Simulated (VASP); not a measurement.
# K2LiAlH6 (Fm-3m) in VASP: notebook, part 2 of 2

VASP 6.6.1.

**3. Relaxation of the atoms, PBEsol (12.16 Å³/atom)**

This run uses another cell than the first one, of 12.16 Å³/atom.

File INCAR:

```
PREC = Accurate
ENCUT = 520
EDIFF = 1E-6
ISMEAR = 0
SIGMA = 0.02
LREAL = False
LASPH = True
NELM = 80
ALGO = Normal
ISIF = 2
LWAVE = False
LCHARG = False
GGA = PS
IBRION = 2
NSW = 50
EDIFFG = -0.01
```

File KPOINTS:

```
Automatic mesh
0
Gamma
  6 6 6
```

File POSCAR:

```
K2LiAlH6
1.0
    0.0000000000      3.9317717440      3.9317717440
    3.9317717440      0.0000000000      3.9317717440
    3.9317717440      3.9317717440      0.0000000000
K Li Al H
2 1 1 6
Direct
    0.7500000000      0.7500000000      0.7500000000
    0.2500000000      0.2500000000      0.2500000000
    0.5000000000      0.5000000000      0.5000000000
    0.0000000000      0.0000000000      0.0000000000
    0.7701989034      0.2298010966      0.2298010966
    0.7701989034      0.2298010966      0.7701989034
    0.2298010966      0.7701989034      0.7701989034
    0.2298010966      0.7701989034      0.2298010966
    0.2298010966      0.2298010966      0.7701989034
    0.7701989034      0.7701989034      0.2298010966
```

Potentials or basis: VASP PAW PBE potentials, release 64 (K_sv, Li_sv, Al, H).

The run is started by

```
$ cat potpaw_PBE.64/K_sv/POTCAR potpaw_PBE.64/Li_sv/POTCAR potpaw_PBE.64/Al/POTCAR potpaw_PBE.64/H/POTCAR > POTCAR
$ mpirun -np 1 vasp_std > vasp.out
```

OUTCAR:

```text
PREC = Accurate
   ENCUT = 520
   EDIFF = 1E-6
   ISMEAR = 0
   LREAL = False
   LASPH = True
   NELM = 80
   ISIF = 2
   GGA = PS
   IBRION = 2
   NSW = 50
   EDIFFG = -0.01

 ion  position               nearest neighbor table
   1  0.750  0.750  0.750-   4 3.41   4 3.41   4 3.41   4 3.41
   2  0.250  0.250  0.250-   4 3.41   4 3.41   4 3.41   4 3.41
   3  0.500  0.500  0.500-
   4  0.000  0.000  0.000-   5 1.81   6 1.81   7 1.81   8 1.81   9 1.81  10 1.81   1 3.41   1 3.41
                             1 3.41   2 3.41   2 3.41   2 3.41   2 3.41   1 3.41
   5  0.770  0.230  0.230-   4 1.81
   6  0.770  0.230  0.770-   4 1.81
   7  0.230  0.770  0.770-   4 1.81
   8  0.230  0.770  0.230-   4 1.81
   9  0.230  0.230  0.770-   4 1.81
  10  0.770  0.770  0.230-   4 1.81
[... 199 lines left out ...]
  --------------------------------------------------------------------------------------
  -------------------------------------------------------------------------------------
  Total       -1.4417364     -1.4417364     -1.4417364      0.0000000      0.0000000     -0.0000000
  in kB      -19.0020980    -19.0020980    -19.0020980      0.0000000      0.0000000     -0.0000000
  external PRESSURE =     -19.0020980 kB  Pullay stress =       0.0000000 kB
[... 75 lines left out ...]
--------------------------------------- Ionic step        3  -------------------------------------------

 number of electron      30.0000008 magnetization

 Free energy of the ion-electron system (eV)
  ---------------------------------------------------
  ext. energy  EPLUGINS =         0.00000000
  ---------------------------------------------------
  free energy    TOTEN  =       -30.93105217 eV

  energy without entropy =      -30.93105217  energy(sigma->0) =      -30.93105217

 E-fermi :   0.5075     XC(G=0):  -8.5784

 val. band max:        0.2898519739   @ k =   0.5000   0.5000   0.0000
 cond. band min:       2.4762693824   @ k =   0.0000   0.0000   0.0000
 fundamental gap:      2.1864174084
 Fermi energy:         0.5075054559

 k-point     1 :       0.0000    0.0000    0.0000
  band No.  band energies     occupation
      1     -44.4536      2.00000
      2     -28.6623      2.00000
      3     -28.6151      2.00000
      4     -12.3427      2.00000
      5     -12.3427      2.00000
      6     -12.3427      2.00000
[... 410 lines left out ...]
  FREE ENERGIE OF THE ION-ELECTRON SYSTEM (eV)
  ---------------------------------------------------
  free  energy   TOTEN  =       -30.9310521709 eV

  energy  without entropy=      -30.9310521709  energy(sigma->0) =      -30.93105217

 reached required accuracy - stopping structural energy minimisation
```

OSZICAR:

```text
N       E                     dE             d eps       ncg     rms          rms(c)
DAV:   1     0.163852641308E+03    0.16385E+03   -0.13144E+04   672   0.128E+03
DAV:   2    -0.174480480859E+02   -0.18130E+03   -0.17565E+03   796   0.332E+02
DAV:   3    -0.321238480831E+02   -0.14676E+02   -0.14628E+02  1177   0.748E+01
DAV:   4    -0.328895962845E+02   -0.76575E+00   -0.76229E+00   975   0.153E+01
[... 17 lines left out ...]
DAV:   1    -0.309315241129E+02   -0.15384E-02   -0.10127E-01   717   0.151E+00    0.985E-02
DAV:   2    -0.309311394326E+02    0.38468E-03   -0.16316E-03   747   0.171E-01    0.490E-02
DAV:   3    -0.309310510223E+02    0.88410E-04   -0.45119E-04   788   0.630E-02    0.159E-02
DAV:   4    -0.309310519767E+02   -0.95435E-06   -0.17549E-05   674   0.198E-02    0.447E-03
DAV:   5    -0.309310521709E+02   -0.19424E-06   -0.11037E-06   651   0.453E-03
   3 F= -.30931052E+02 E0= -.30931052E+02  d E =-.258528E-02
```

CONTCAR:

```text
K2LiAlH6
   1.00000000000000
     0.0000000000000000    3.9317717440000002    3.9317717440000002
     3.9317717440000002    0.0000000000000000    3.9317717440000002
     3.9317717440000002    3.9317717440000002    0.0000000000000000
  K               Li              Al              H
     2     1     1     6
Direct
     0.7500000000000000    0.7500000000000000    0.7500000000000000
     0.2500000000000000    0.2500000000000000    0.2500000000000000
     0.5000000000000000    0.5000000000000000    0.5000000000000000
     0.0000000000000000    0.0000000000000000    0.0000000000000000
     0.7715840567388069    0.2284159432611931    0.2284159432611931
     0.7715840567388069    0.2284159432611931    0.7715840567388069
     0.2284159432611932    0.7715840567388069    0.7715840567388069
     0.2284159432611932    0.7715840567388069    0.2284159432611932
     0.2284159432611932    0.2284159432611932    0.7715840567388069
     0.7715840567388069    0.7715840567388069    0.2284159432611931

  0.00000000E+00  0.00000000E+00  0.00000000E+00
  0.00000000E+00  0.00000000E+00  0.00000000E+00
  0.00000000E+00  0.00000000E+00  0.00000000E+00
  0.00000000E+00  0.00000000E+00  0.00000000E+00
  0.00000000E+00  0.00000000E+00  0.00000000E+00
  0.00000000E+00  0.00000000E+00  0.00000000E+00
  0.00000000E+00  0.00000000E+00  0.00000000E+00
  0.00000000E+00  0.00000000E+00  0.00000000E+00
  0.00000000E+00  0.00000000E+00  0.00000000E+00
  0.00000000E+00  0.00000000E+00  0.00000000E+00
```

Wall time 2.9 min (1 thread of Intel Xeon 8259CL, shared host); peak memory 0.29 GiB.

What came out:

* Free energy: -30.9311 eV
* Energy gained by relaxing: 0.3 meV/atom
* Ionic steps: 3
* Band gap on the k mesh: 2.19 eV (least direct gap 2.70 eV)

Step by step:
```tsv
step	energy change (eV)	largest force (eV/Å)	pressure (GPa)
1	0.0000	0.0798	-1.90
2	-0.0015	0.0516	-1.82
3	-0.0026	0.0015	-1.67
```

Final structure:
```
K Li Al H
1.0
     0.00000    3.93177    3.93177
     3.93177    0.00000    3.93177
     3.93177    3.93177    0.00000
K Li Al H
2 1 1 6
Direct
  0.75000 0.75000 0.75000
  0.25000 0.25000 0.25000
  0.50000 0.50000 0.50000
  0.00000 0.00000 0.00000
  0.77158 0.22842 0.22842
  0.77158 0.22842 0.77158
  0.22842 0.77158 0.77158
  0.22842 0.77158 0.22842
  0.22842 0.22842 0.77158
  0.77158 0.77158 0.22842
```

Levels at points of the mesh, in eV from the valence-band top:
```csv
k point,band 13,band 14,band 15,band 16,band 17,band 18
"(0.00, 0.00, 0.00)",-2.79,-0.51,-0.51,2.19,5.19,5.19
"(0.50, 0.00, 0.00)",-2.31,-1.12,-1.12,3.04,4.04,5.96
"(0.50, 0.50, 0.00)",-2.58,-2.13,0.00,3.53,4.85,4.85
```

Caveat: the cutoff is under 1.25 times the usual one of these potentials, so pressure, stress and relaxed cells hold a basis-set (Pulay) error; the PAW data sets were made with another functional, which shifts forces and pressure a little. A k mesh can miss the band edges.
